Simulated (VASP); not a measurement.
# TlSn (Cmmm) in VASP: single point with PBEsol

Aim: the single point of TlSn with PBEsol.

Program: VASP 6.6.1. These are calculated values, not measurements. Logs are shortened: lines on timing, memory, paths and dates and some standing lists are left out, and cuts for length are marked.

## Step 1: The cell of the first run

Symmetry: Cmmm, No. 65, orthorhombic system. Conventional cell: a = 5.010 Å, b = 5.214 Å, c = 4.375 Å, α = 90.00°, β = 90.00°, γ = 90.00°. Tl (site symmetry mmm) has 8 Sn at 3.33 to 3.40 Å and 6 Tl at 3.62 to 4.38 Å within 4.4 Å. Sn (site symmetry mmm) has 8 Tl at 3.33 to 3.40 Å and 6 Sn at 3.62 to 4.38 Å within 4.4 Å.

## Step 2: Single point, PBEsol (strain -0.0400 x Voigt [0, 0, 0, 0, 0, 1])

File INCAR:

```
PREC = Accurate ; ENCUT = 520
EDIFF = 1E-6 ; ISMEAR = 0
SIGMA = 0.15 ; LREAL = F
LASPH = T ; NELM = 100
ALGO = Fast ; ISIF = 2
LWAVE = F ; LCHARG = F
GGA = PS ; NBANDS = 20
```

File KPOINTS:

```
Automatic mesh
0
Gamma
  14 14 12
```

File POSCAR:

```
TlSn
1.0
    3.6147298654     -0.0722945973      0.0000000000
   -0.0722945973      3.6147298654      0.0000000000
    0.0000000000      0.0000000000      4.3750000000
Tl Sn
1 1
Direct
    0.0000000000      0.0000000000      0.0000000000
    0.5000000000      0.5000000000      0.5000000000
```

Potentials or basis: VASP PAW PBE potentials, release 64 (Tl_d, Sn_d).

The run is started by

```console
$ cat potpaw_PBE.64/Tl_d/POTCAR potpaw_PBE.64/Sn_d/POTCAR > POTCAR
$ mpirun -np 1 vasp_std > vasp.out
```

OUTCAR:

```text
PREC = Accurate
   ENCUT = 520
   EDIFF = 1E-6
   ISMEAR = 0
   LREAL = F
   LASPH = T
   NELM = 100
   ISIF = 2
   GGA = PS

 ion  position               nearest neighbor table
   1  0.000  0.000  0.000-   2 3.33   2 3.33   2 3.33   2 3.33   2 3.40   2 3.40   2 3.40   2 3.40

   2  0.500  0.500  0.500-   1 3.33   1 3.33   1 3.33   1 3.33   1 3.40   1 3.40   1 3.40   1 3.40

  LATTYP: Found a base centered orthorhombic cell.
 ALAT       =     5.0097600000
 B/A-ratio  =     1.0408163265
 C/A-ratio  =     0.8732953275

  Lattice vectors:

 A1 = (   3.6147298654,  -0.0722945973,   0.0000000000)
 A2 = (  -0.0722945973,   3.6147298654,   0.0000000000)
 A3 = (   0.0000000000,   0.0000000000,   4.3750000000)

Analysis of symmetry for initial positions (statically):
=====================================================================
 Subroutine PRICEL returns:
 Original cell was already a primitive cell.

 Routine SETGRP: Setting up the symmetry group for a
 base centered orthorhombic supercell.

 Subroutine GETGRP returns: Found  8 space group operations
 (whereof  8 operations were pure point group operations)
 out of a pool of  8 trial point group operations.

The static configuration has the point symmetry D_2h.

Analysis of symmetry for dynamics (positions and initial velocities):
=====================================================================
 Subroutine PRICEL returns:
 Original cell was already a primitive cell.

 Routine SETGRP: Setting up the symmetry group for a
 base centered orthorhombic supercell.

 Subroutine GETGRP returns: Found  8 space group operations
 (whereof  8 operations were pure point group operations)
 out of a pool of  8 trial point group operations.

The dynamic configuration has the point symmetry D_2h.

 Subroutine INISYM returns: Found  8 space group operations
 (whereof  8 operations are pure point group operations),
 and found     1 'primitive' translations

----------------------------------------------------------------------------------------

                                     Primitive cell

  volume of cell :      57.1421

  direct lattice vectors                    reciprocal lattice vectors
     3.614729865 -0.072294597  0.000000000     0.276756548  0.005535131  0.000000000
    -0.072294597  3.614729865  0.000000000     0.005535131  0.276756548  0.000000000
     0.000000000  0.000000000  4.375000000     0.000000000  0.000000000  0.228571429

  length of vectors
     3.615452739  3.615452739  4.375000000     0.276811894  0.276811894  0.228571429

  position of ions in fractional coordinates (direct lattice)
     0.000000000  0.000000000  0.000000000
     0.500000000  0.500000000  0.500000000

  ion indices of the primitive-cell ions
   primitive index   ion index
                 1           1
                 2           2

----------------------------------------------------------------------------------------

 KPOINTS: Automatic mesh

Automatic generation of k-mesh.
 Grid dimensions read from file:
 generate k-points for:   14   14   12

 Generating k-lattice:

  Cartesian coordinates                     Fractional coordinates (reciprocal lattice)
     0.019768325  0.000395366  0.000000000     0.071428571  0.000000000  0.000000000
     0.000395366  0.019768325  0.000000000     0.000000000  0.071428571  0.000000000
     0.000000000  0.000000000  0.019047619     0.000000000  0.000000000  0.083333333

  Length of vectors
     0.019772278  0.019772278  0.019047619

  Shift w.r.t. Gamma in fractional coordinates (k-lattice)
     0.000000000  0.000000000  0.000000000

 Subroutine IBZKPT returns following result:
 ===========================================

 Found    399 irreducible k-points:

 Following reciprocal coordinates:
            Coordinates               Weight
  0.000000  0.000000  0.000000      1.000000
  0.071429  0.000000  0.000000      4.000000
  0.142857 -0.000000  0.000000      4.000000
  0.214286  0.000000  0.000000      4.000000
  0.285714  0.000000  0.000000      4.000000
  0.357143  0.000000  0.000000      4.000000
[... 16 lines left out ...]
  0.214286  0.142857  0.000000      4.000000
  0.285714  0.142857  0.000000      4.000000
 [... further k-points ...]
   k-points           NKPTS =    399   k-points in BZ     NKDIM =    399   number of bands    NBANDS=     20
   number of dos      NEDOS =    301   number of ions     NIONS =      2
   total plane-waves  NPLWV =  28224
   dimension x,y,z NGX =    28 NGY =   28 NGZ =   36
   dimension x,y,z NGXF=    56 NGYF=   56 NGZF=   72
   ions per type =               1   1
   NGX,Y,Z   is equivalent  to a cutoff of  12.87, 12.87, 13.68 a.u.
   NGXF,Y,Z  is equivalent  to a cutoff of  25.75, 25.75, 27.36 a.u.
 SYSTEM =  unknown system
   PREC   = accura    normal or accurate (medium, high low for compatibility)
   ISTART =      0    job   : 0-new  1-cont  2-samecut
   ICHARG =      2    charge: 1-file 2-atom 10-const
   ISPIN  =      1    spin polarized calculation?
   LNONCOLLINEAR =      F non collinear calculations
   LSORBIT =      F    spin-orbit coupling
   LASPH  =      T    aspherical Exc in radial PAW
   ENCUT  =  520.0 eV  38.22 Ry    6.18 a.u.   6.72  6.72  8.13*2*pi/ulx,y,z
   NELM   =    100;   NELMIN=  2; NELMDL= -5     # of ELM steps
   EDIFF  = 0.1E-05   stopping-criterion for ELM
   LREAL  =      F    real-space projection
   EDIFFG = 0.1E-04   stopping-criterion for IOM
   NSW    =      0    number of steps for IOM
   IBRION =     -1    ionic relax: 0-MD 1-quasi-New 2-CG
   NFREE  =      0    steps in history (QN), initial steepest desc. (CG)
   ISIF   =      2    stress and relaxation
   ISYM   =      2    0-nonsym 1-usesym 2-fastsym
   POTIM  = 0.5000    time-step for ionic-motion
   TEBEG  =    0.0;   TEEND  =   0.0 temperature during run
   PSTRESS=    0.0 pullay stress
   NELECT =      27.0000    total number of electrons
   NUPDOWN=      -1.0000    fix difference up-down
   EMIN   =  10.00;   EMAX   =-10.00  energy-range for DOS
   EFERMI =   0.00;   METHOD = LEGACY
   ISMEAR =     0;   SIGMA  =   0.15  broadening in eV -4-tet -1-fermi 0-gaus
   EFERMI_NEDOS =   21; number of points for ismear=-14 and -15
   IALGO  =     68    algorithm
   IMIX   =      4    mixing-type and parameters
     AMIX     =   0.40;   BMIX     =  1.00
     AMIX_MAG =   1.60;   BMIX_MAG =  1.00
  volume/ion in A,a.u.               =      28.57       192.81
  Fermi-wavevector in a.u.,A,eV,Ry     =   1.275100  2.409589 22.121424  1.625879
  Thomas-Fermi vector in A             =   2.407831
   LORBIT       =      0    0 simple, 1 ext, 2 COOP (PROOUT), +10 PAW based schemes
   GGA     = PS    functional components
   LHFCALC =     F    Hartree Fock is set to
   AEXX    =    0.0000 exact exchange contribution
   IVDW    =     0    specifies the selected vdW correction
   LEPSILON=     F    determine dielectric tensor
   LRPA    =     F    only Hartree local field effects (RPA)
 non-spin polarized calculation
 RMM-DIIS sequential band-by-band and
 Gauss-broadening in eV      SIGMA  =   0.15
  energy-cutoff  :      520.00
  volume of cell :       57.14
 maximum number of plane-waves:      1553
   NGX = 13   NGY = 13   NGZ = 17

 number of electron      26.9999987 magnetization

 Free energy of the ion-electron system (eV)
  ---------------------------------------------------
  ext. energy  EPLUGINS =         0.00000000
  ---------------------------------------------------
  free energy    TOTEN  =        -6.79229583 eV

  energy without entropy =       -6.78288548  energy(sigma->0) =       -6.78759066

 E-fermi :   6.8562     XC(G=0): -10.3232

 val. band max:        6.8551194146   @ k =   0.2143   0.0714   0.0000
 cond. band min:       6.8562508572   @ k =   0.5000   0.5000   0.5000
 fundamental gap:      0.0011314425
 Fermi energy:         6.8562455158

 k-point     1 :       0.0000    0.0000    0.0000
  band No.  band energies     occupation
      1     -14.5919      2.00000
      2     -14.5612      2.00000
      3     -14.5328      2.00000
      4     -14.5281      2.00000
      5     -14.5167      2.00000
      6      -4.6817      2.00000
[... 12 lines left out ...]
     19      15.9736      0.00000
     20      16.0307      0.00000

 k-point     2 :       0.0714    0.0000    0.0000
  band No.  band energies     occupation
      1     -14.5892      2.00000
      2     -14.5600      2.00000
      3     -14.5334      2.00000
      4     -14.5286      2.00000
      5     -14.5178      2.00000
      6      -4.6709      2.00000
[... 12 lines left out ...]
     19      15.4496      0.00000
     20      15.9750      0.00000

 k-point     3 :       0.1429   -0.0000    0.0000
  band No.  band energies     occupation
      1     -14.5828      2.00000
      2     -14.5557      2.00000
      3     -14.5358      2.00000
      4     -14.5290      2.00000
      5     -14.5208      2.00000
      6      -4.6456      2.00000
[... 12 lines left out ...]
     19      14.7187      0.00000
     20      15.8180      0.00000

 k-point     4 :       0.2143    0.0000    0.0000
  band No.  band energies     occupation
      1     -14.5764      2.00000
      2     -14.5465      2.00000
      3     -14.5403      2.00000
      4     -14.5288      2.00000
      5     -14.5250      2.00000
      6      -4.6206      2.00000
[... 12 lines left out ...]
     19      15.3945      0.00000
     20      16.3244      0.00000

 k-point     5 :       0.2857    0.0000    0.0000
  band No.  band energies     occupation
      1     -14.5724      2.00000
      2     -14.5455      2.00000
      3     -14.5333      2.00000
      4     -14.5296      2.00000
      5     -14.5282      2.00000
      6      -4.6037      2.00000
[... 12 lines left out ...]
     19      14.7012      0.00000
     20      17.2517      0.00000
[... 353 lines left out ...]
      6      -4.6587      2.00000
[... 12 lines left out ...]
     19      15.2519      0.00000
     20      15.5569      0.00000

 k-point    22 :       0.1429    0.1429    0.0000
  band No.  band energies     occupation
      1     -14.5710      2.00000
      2     -14.5529      2.00000
      3     -14.5362      2.00000
      4     -14.5327      2.00000
      5     -14.5247      2.00000
      6      -4.5956      2.00000
[... 12 lines left out ...]
     19      14.7092      0.00000
     20      15.2572      0.00000

 k-point    23 :       0.2143    0.1429    0.0000
  band No.  band energies     occupation
      1     -14.5625      2.00000
      2     -14.5458      2.00000
      3     -14.5397      2.00000
      4     -14.5334      2.00000
      5     -14.5292      2.00000
      6      -4.5591      2.00000
[... 12 lines left out ...]
     19      15.0397      0.00000
     20      16.4624      0.00000

 k-point    24 :       0.2857    0.1429    0.0000
  band No.  band energies     occupation
      1     -14.5587      2.00000
      2     -14.5450      2.00000
      3     -14.5343      2.00000
      4     -14.5330      2.00000
      5     -14.5323      2.00000
      6      -4.5406      2.00000
[... 12 lines left out ...]
     19      15.3015      0.00000
     20      16.6529      0.00000

 [... further k-points ...]
[... 5 lines left out ...]
  --------------------------------------------------------------------------------------
  -------------------------------------------------------------------------------------
  Total       -0.7291973     -0.7291973     -0.4251337      0.0485184      0.0000000      0.0000000
  in kB      -20.4455893    -20.4455893    -11.9201053      1.3603818      0.0000000      0.0000000
  external PRESSURE =     -17.6037613 kB  Pullay stress =       0.0000000 kB

 VOLUME and BASIS-vectors are now :
 -----------------------------------------------------------------------------
  energy-cutoff  :      520.00
  volume of cell :       57.14
      direct lattice vectors                 reciprocal lattice vectors
     3.614729865 -0.072294597  0.000000000     0.276756548  0.005535131  0.000000000
    -0.072294597  3.614729865  0.000000000     0.005535131  0.276756548  0.000000000
     0.000000000  0.000000000  4.375000000     0.000000000  0.000000000  0.228571429

 POSITION                                       TOTAL-FORCE (eV/Angst)
 -----------------------------------------------------------------------------------
      0.00000      0.00000      0.00000        -0.000000      0.000000      0.000000
      1.77122      1.77122      2.18750         0.000000      0.000000      0.000000
 -----------------------------------------------------------------------------------
    total drift:                                0.000000      0.000000      0.000000

  FREE ENERGIE OF THE ION-ELECTRON SYSTEM (eV)
  ---------------------------------------------------
  free  energy   TOTEN  =        -6.7922958323 eV

  energy  without entropy=       -6.7828854817  energy(sigma->0) =       -6.78759066
```

It took 9.5 min on 1 thread of Intel Xeon 8259CL, shared host; peak memory 0.53 GiB.

What came out:

```
Free energy            : -6.7923 eV
Pressure               : -1.8 GPa
Band gap on the k mesh : zero (an odd number of electrons rules out a gap without spin polarisation)
```

Stress tensor (GPa, compression positive):
```
-2.04  0.14  0.00
 0.14 -2.04  0.00
 0.00  0.00 -1.19
```

Caveat: the cell differs from its parent crystal (strain -0.0400 x Voigt [0, 0, 0, 0, 0, 1]); the PAW data sets were made with another functional, which shifts forces and pressure a little; spin-orbit coupling is left out, which moves the levels of the heavy elements.
